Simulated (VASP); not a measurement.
```
BaZrO3
1.0
    4.21499     0.00000     0.00000
    0.00000     4.21499     0.00000
    0.00000     0.00000     4.21499
Ba Zr O
1 1 3
Direct
  0.00000   0.00000   0.00000
  0.50000   0.50000   0.50000
  0.50000   0.00000   0.50000
  0.00000   0.50000   0.50000
  0.50000   0.50000   0.00000
```

These are rev-vdW-DF2, VASP's PBE PAW potentials (set 64) (plane waves; VASP 6.6.1) values and carry that method's errors. Numerical set-up: 520 eV cut-off, 5×5×5 Γ-centred mesh, Gaussian smearing of 0.050 eV, potentials Ba_sv Zr_sv O.

Task: Give the energy at these volumes per atom, relative to the lowest: 14.06, 14.51, 14.96, 15.41, 15.86 Å³.

Result: 30.6, 7.5, 0.0, 5.9, 22.9 meV/atom. A third-order Birch-Murnaghan fit gives B0 = 157 GPa and B0′ = 4.5.

Measured: bulk modulus 189 GPa (computed value off by -16.9 %), as given by M. Sepliarsky et al., Physical Review B (2023), arXiv:2212.03924; a 4.191 Å (computed value off by +0.6 %), as given by Evaestov et al., (2010), arXiv:1010.1170. The calculation is for a static lattice, while the measured bulk modulus, a hold thermal and zero-point effects, which soften and expand the crystal. The static result is already softer and larger than measured, so these effects don't explain the differences: adding them would widen both. Measured bulk moduli of BaZrO3 also scatter widely, so the difference from one of them is no firm measure of the functional's error.

The compound is BaZrO3 in the cubic perovskite structure. It was relaxed first.
